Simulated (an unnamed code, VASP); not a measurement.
# Sn: VASP beside the unnamed code, part 2 of 2

Wanted: the spread between two codes on one cell, functional and k mesh. The cell is taken from a series of runs on this material, whose earlier steps may have relaxed, scaled, displaced or heated it; both programs get it as it stands.

VASP 6.6.1 and the unnamed code.

So far: The structure; VASP: zone-centre phonons, PBEsol.

## Step 2: VASP: zone-centre phonons, PBEsol (continued)

Level of this step: PBEsol; plane waves and PAW (Sn_d) (VASP).

Numbers of over 12 decimals in the logs are rounded to 6 here.

Parts of OUTCAR (step 2):

```text
ion  position               nearest neighbor table
   1  0.503  0.503  0.503-   2 2.79   2 2.79   2 2.79   2 2.82
   2  0.747  0.747  0.747-   1 2.79   1 2.79   1 2.79   1 2.82

  LATTYP: Found a trigonal (rhomboedric) cell.
 ALAT       =     4.6362618265
 COS(alpha) =     0.5320336108

 Subroutine GETGRP returns: Found 12 space group operations
 (whereof  6 operations were pure point group operations)

The static configuration has the point symmetry C_3v.
 The point group associated with its full space group is D_3d.

   k-points           NKPTS =   1728   k-points in BZ     NKDIM =   1728   number of bands    NBANDS=     20

   dimension x,y,z NGX =    36 NGY =   36 NGZ =   36
   dimension x,y,z NGXF=    72 NGYF=   72 NGZF=   72

   ENCUT  =  500.0 eV  36.75 Ry    6.06 a.u.   8.45  8.45  8.45*2*pi/ulx,y,z

   NELECT =      28.0000    total number of electrons

 k-points in reciprocal lattice and weights: Points of the shifted mesh
   0.04166667  0.04166667  0.04166667       0.001
   0.04166667  0.04166667  0.12500000       0.001
   0.04166667  0.04166667  0.20833333       0.001
   0.04166667  0.04166667  0.29166667       0.001
   0.04166667  0.04166667  0.37500000       0.001
   0.04166667  0.04166667  0.45833333       0.001
   0.04166667  0.04166667  0.54166667       0.001
   0.04166667  0.04166667  0.62500000       0.001
   0.04166667  0.04166667  0.70833333       0.001
[...]
0.95833333  0.95833333  0.87500000       0.001
   0.95833333  0.95833333  0.95833333       0.001

 average (electrostatic) potential at core
       1-101.1329       2-101.1329

  Total        0.7942456      0.7942456      0.7942456     -0.4118783     -0.4118783     -0.4118783
  in kB       18.9926227     18.9926227     18.9926227     -9.8491577     -9.8491577     -9.8491577
  external PRESSURE =      18.9926227 kB  Pullay stress =       0.0000000 kB

  energy-cutoff  :      500.00
  volume of cell :       67.00
      direct lattice vectors                 reciprocal lattice vectors
     0.105899664  3.277476849  3.277476849    -0.160156722  0.155143818  0.155143818
     3.277476849  0.105899664  3.277476849     0.155143818 -0.160156722  0.155143818
     3.277476849  3.277476849  0.105899664     0.155143818  0.155143818 -0.160156722

 POSITION                                       TOTAL-FORCE (eV/Angst)
 -----------------------------------------------------------------------------------
      3.34895      3.34895      3.34895        -0.001305     -0.001305     -0.001305
      4.97712      4.97712      4.97712         0.001305      0.001305      0.001305
 -----------------------------------------------------------------------------------
    total drift:                                0.000000      0.000000     -0.000000

 Eigenvectors and eigenvalues of the dynamical matrix
 ----------------------------------------------------

   1 f  =    5.833803 THz    36.654868 2PiTHz  194.594735 cm-1    24.126661 meV
             X         Y         Z           dx          dy          dz
      3.348948  3.348948  3.348948    -0.408248   -0.408248   -0.408248
      4.977119  4.977119  4.977119     0.408248    0.408248    0.408248

   2 f  =    5.779123 THz    36.311301 2PiTHz  192.770795 cm-1    23.900522 meV
             X         Y         Z           dx          dy          dz
      3.348948  3.348948  3.348948    -0.472356   -0.051328    0.523684
      4.977119  4.977119  4.977119     0.472356    0.051328   -0.523684

   3 f  =    5.779123 THz    36.311301 2PiTHz  192.770795 cm-1    23.900522 meV
             X         Y         Z           dx          dy          dz
      3.348948  3.348948  3.348948     0.331983   -0.575064    0.243081
      4.977119  4.977119  4.977119    -0.331983    0.575064   -0.243081

   4 f  =    0.000000 THz     0.000001 2PiTHz    0.000004 cm-1     0.000000 meV
             X         Y         Z           dx          dy          dz
      3.348948  3.348948  3.348948     0.033769    0.585087    0.395642
      4.977119  4.977119  4.977119     0.033769    0.585087    0.395642

   5 f/i=    0.000000 THz     0.000000 2PiTHz    0.000001 cm-1     0.000000 meV
             X         Y         Z           dx          dy          dz
      3.348948  3.348948  3.348948     0.703000    0.010402   -0.075385
      4.977119  4.977119  4.977119     0.703000    0.010402   -0.075385

   6 f/i=    0.000000 THz     0.000001 2PiTHz    0.000003 cm-1     0.000000 meV
             X         Y         Z           dx          dy          dz
      3.348948  3.348948  3.348948    -0.068197    0.396944   -0.581192
      4.977119  4.977119  4.977119    -0.068197    0.396944   -0.581192

 ELASTIC MODULI CONTR FROM IONIC RELAXATION (kBar)
 Direction    XX          YY          ZZ          XY          YZ          ZX
 --------------------------------------------------------------------------------
 XX          -4.9585     -1.9682     -1.9682      6.4371     36.4674      1.1408
 YY          -1.9682     -4.9585     -1.9682      1.1408      6.4371     36.4674
 ZZ          -1.9682     -1.9682     -4.9585     36.4674      1.1408      6.4371
 XY           6.4371      1.1408     36.4674   -315.4671     48.6832     48.6832
 YZ          36.4674      6.4371      1.1408     48.6832   -315.4671     48.6832
 ZX           1.1408     36.4674      6.4371     48.6832     48.6832   -315.4671
 --------------------------------------------------------------------------------
```

## Step 3: unnamed code: zone-centre phonons, PBEsol

The unnamed code runs on its PAW soft_1 files.

The same cell, functional, mesh and smearing now go to the unnamed code, which takes its cutoff from its data sets.

input.yaml

```yaml
crystal:
  lattice:
    - [0.1058996635, 3.2774768485, 3.2774768485]
    - [3.2774768485, 0.1058996635, 3.2774768485]
    - [3.2774768485, 3.2774768485, 0.1058996635]
  atoms:
    - { symbol: Sn, position: [0.5027805898, 0.5027805898, 0.5027805898] }
    - { symbol: Sn, position: [0.7472194102, 0.7472194102, 0.7472194102] }
kpoints:
  mp_grid: { grid: [12, 12, 12], shift: [0.5, 0.5, 0.5] }
hamiltonian:
  xc: pbesol
  pseudopotentials: { kind: paw, paw: { folder: soft_1 }, xc_functional: pbe }
scf:
  occupations: { method: gaussian, width: 0.015 }
output:
  eigenvalues: true
phonons:
  method: dfpt
```

The run is started by

```bash
dft run input.yaml --threads 4 --pin off --max-ram 10240MiB --backend cpu --events-out ev --progress --plain --runs-dir out
```

Output:

```text
Engine: dft, x86_64-unknown-linux-gnu
Pseudopotentials: kind: paw
Pseudopotential: Sn, paw, valence charge 14, recommended cutoff 420 eV (normal), soft_1/Sn.paw
Functional definition: PBEsol
  exchange = pbesol_x
  correlation = pbesol_c
Crystal: 2 atoms, lattice volume = 67.001 Å³
Basis set: ecut = 420 eV, 1309 PW (Γ), exchange–correlation on 64×64×64 points (8 copies of the dense FFT grid, shifted against one another)
Bands: 18, of which v1, the nominal top of the filled ones, is band 14 counted from 1 (13 counted from 0)
Symmetry: 12 space group operations
k-points: 468 of 1728 (irreducible under 2 space group operations, time reversal used)
Non-local potential: Sn, projectors of the file, l = 0: 2, l = 1: 2, l = 2: 2, l = 3: 1
PAW form: soft (Blöchl's): semilocal exchange-correlation on the pseudo side does not see the compensation charge
PAW frozen core: Sn, regenerated for the run's functional, and the local potential with it (the file was generated under x = pbe(κ = 0.804, μ = 0.219515), c = pbe(β = 0.066725))
PAW one-centre angular grid: Sn, 590 points (default); XC on 64 Gauss nodes
Initial density: superposition of atomic densities (chi_scale 0.1, normalization cell)
Initial wavefunctions: pseudopotential atomic-orbital guess
Functional: x = pbesol(κ = 0.804, μ = 0.123457), c = pbesol(β = 0.046)
SCF iter   1: F=—  HF=-11899.683977 eV  |F-HF|=—  |Δ(HF+E_count)|=         —  Δρ=2.25e-2  dr2=3.55e-1  ethr=3.10e-3  ⟨swp⟩=6.1  Hψ=47105  notcnv=0
preconditioner: auto → none  [insulator: Δε(μ)=0.030 eV  Ē_g=20.019 eV  σ=0.015 eV  W_gap=0.67  n_scr=14 (ndim 8)  ℏωp=24.0 eV  f_vac=0.002  D(μ)=0.28/eV (n_scr^D=0)  ε∞_Penn≈2.4]
SCF iter   2: F=—  HF=-11899.615684 eV  |F-HF|=—  |Δ(HF+E_count)|=   6.83e-2  Δρ=1.00e-2  dr2=6.29e-2  ethr=1.27e-3  ⟨swp⟩=2.0  Hψ=14029  notcnv=0
SCF iter   3: F=—  HF=-11899.608702 eV  |F-HF|=—  |Δ(HF+E_count)|=   6.98e-3  Δρ=1.26e-3  dr2=9.43e-4  ethr=2.25e-4  ⟨swp⟩=2.3  Hψ=12921  notcnv=0
SCF iter   4: F=—  HF=-11899.608679 eV  |F-HF|=—  |Δ(HF+E_count)|=   2.29e-5  Δρ=4.72e-4  dr2=6.77e-5  ethr=3.37e-6  ⟨swp⟩=2.0  Hψ=16847  notcnv=0
SCF iter   5: F=—  HF=-11899.608692 eV  |F-HF|=—  |Δ(HF+E_count)|=   1.32e-5  Δρ=7.86e-5  dr2=2.64e-6  ethr=2.42e-7  ⟨swp⟩=3.0  Hψ=14990  notcnv=0
SCF iter   6: F=—  HF=-11899.608694 eV  |F-HF|=—  |Δ(HF+E_count)|=   1.44e-6  Δρ=1.09e-5  dr2=7.85e-8  ethr=9.44e-9  ⟨swp⟩=2.0  Hψ=14685  notcnv=0
SCF iter   7: F=—  HF=-11899.608694 eV  |F-HF|=—  |Δ(HF+E_count)|=   1.27e-8  Δρ=2.20e-6  dr2=2.56e-9  ethr=2.81e-10  ⟨swp⟩=2.0  Hψ=14976  notcnv=0
SCF iter   8: F=—  HF=-11899.608694 eV  |F-HF|=—  |Δ(HF+E_count)|=   5.18e-9  Δρ=2.35e-7  dr2=3.55e-11  ethr=9.14e-12  ⟨swp⟩=3.0  Hψ=15598  notcnv=0
SCF iter   9: F=-11899.608694 eV  HF=-11899.608694 eV  |F-HF|=3.64e-12  |Δ(HF+E_count)|=  4.18e-11  Δρ=3.94e-8  dr2=9.96e-13  ethr=1.00e-12  ⟨swp⟩=6.8  Hψ=38942  notcnv=0
SCF 1 converged in 9 iterations: F = -11899.608694 eV  dr2 = 9.96e-13
  greatest PAW one-centre occupation: 0.991 electrons in one spin orbital (limit 2), on the Sn atom at site 1 (counted from 0), in its partial waves of l = 2
DFPT response loops at Γ: preconditioner auto → Kerker (q_TF=auto, 2.359 Å⁻¹) (partly filled bands, converged f_vac=0.076); β = 1.00, the filter's whole step (`scf.mixing.beta` (0.50) is not read by the response loops under this deck's `scf.mixing.preconditioner`; to damp them name `kerker` or `kerker_dos`, under which they read `scf.mixing.beta`, and type it under 1.00, their step now; both keys bind the ground state too); Broyden in place of MSR1
SCF converged after 9 iterations
Free energy (F): -11899.608694 eV
Harris-Foulkes:  -11899.608694 eV  (|F-HF|=3.64e-12)
Internal energy: -11899.608666 eV  (E = F + TS)
E sigma→0 (E₀):  -11899.608680 eV
Entropy (-TS):   -0.000028 eV (-0.014 meV/atom)
Fermi energy:    8.050566 eV
--- Per-component energies (eV) ---
  E_band       = -243.719573
  E_kinetic    = 337.913689
  E_local      = -2596.319470  (includes V_loc(G=0)·N_el)
  E_nonlocal   = 294.009150
  E_hartree    = 1265.236940
  E_xc         = -249.448706
  E_vxc        = -160.958473  (∫ρ·V_xc dr)
  E_paw        = -8592.784133  (= ΣΔE_a)
  E_vpaw       = -648.838981  (= ΣTr[D̂ρ^β])
  E_aug_tail   = 0.000574  (compensation charges beyond the density's cutoff)
  E_ewald      = -2358.786388
  E_core_change = 0.569679  (= ΣΔE_core)
  E_smearing   = -0.000028  (= −TS)
  E_closure    = -0.000000  (closes the sum)
  Σ components = -11899.608694   (vs F -11899.608694, Δ=0.00e0)
--- Band table (eV; the first three rows and the last of 468) ---
  k-point 0: bands = [... 10 lower, -2.7636, 6.8603, 8.1681, 8.1904, 8.1904, 10.0705, 10.2882, 10.2882]
  k-point 1: bands = [... 10 lower, -2.6718, 6.1055, 7.5038, 8.1013, 8.7227, 10.3907, 10.3952, 10.6971]
  k-point 2: bands = [... 10 lower, -2.4422, 4.9691, 6.9960, 7.7882, 8.6842, 10.7302, 10.8661, 11.5937]
  k-point 467: bands = [... 10 lower, -1.0429, 1.6236, 6.4446, 6.8594, 8.0172, 11.0812, 11.2340, 13.4918]
--- Phonons (Γ-DFPT): 1 representative perturbation + reference, on 468 of 1728 k-points (Σ response iterations 3) ---
  k mesh reduced under 2 symmetry operations, with k and −k counted as one. Each operation leaves every solved perturbation unchanged. A smaller set is not used because it would not reduce the number of displacements times k-points to solve
  ASR residual: 2.899e-6 → 0.000e0 eV/Å²; symmetrization residual: 3.725e-12 eV/Å²
  ASR residual per site (eV/Å²): 2.90e-6 2.90e-6
  Γ frequencies (cm⁻¹): 0.00 0.00 0.00 192.63 192.63 194.63
  non-analytic LO–TO correction: not included (Born effective charges unavailable; polar crystals: no LO–TO splitting at Γ)
```

Elapsed: 14 s, on 4 threads of Intel Xeon Platinum 8581C at 2.30GHz (Emerald Rapids), shared host; peak memory 1.7 GiB.

The column dr2 measures how far the density is from self-consistency, as an energy; F and HF (Harris–Foulkes) agree once it is small.

## Step 4: Differences

Known differences besides the potentials themselves: the cutoff is 420 eV in the unnamed code and 500 eV in VASP; the unnamed code makes its cores anew for this functional, VASP keeps those of its PBE data sets. Total energies have different zeros and are not compared.

Compared:

| quantity | unnamed code | VASP | difference |
| --- | --- | --- | --- |
| optical mode 1 to 2 (cm⁻¹) | 192.6 | 192.8 | -0.07 % |
| optical mode 3 (cm⁻¹) | 194.6 | 194.6 | +0.02 % |

Modes are paired by rising frequency, not by their patterns, so a pair may set unlike modes beside each other; they are those without the splitting of longitudinal modes.

## Step 5: Outcome

```json
{
 "r.m.s. difference of the optical zone-centre modes, each program's sorted by frequency (zone-centre phonons, PBEsol)": "0.12 cm⁻¹"
}
```

The r.m.s. difference of the optical zone-centre modes, each program's sorted by frequency is 0.12 cm⁻¹ (zone-centre phonons, PBEsol). Such differences can come from data sets, numerical settings and the points named under the comparisons, not from the functional's error against experiment.

[Lines on the potential files, build, host, timing and source positions are cut from VASP's logs without a mark.]

[Logs are printed without paths, hosts, clocks, repeated set-up lines and the standing remarks that a program may print on its own settings, such as how far it seeks lower states.]

[Hosts, paths, dates, database ids (printed as entryN), source tags and the programs' standing remarks are cut or masked in the printed files.]

[VASP runs that did not converge can be left out without a line of their own.]
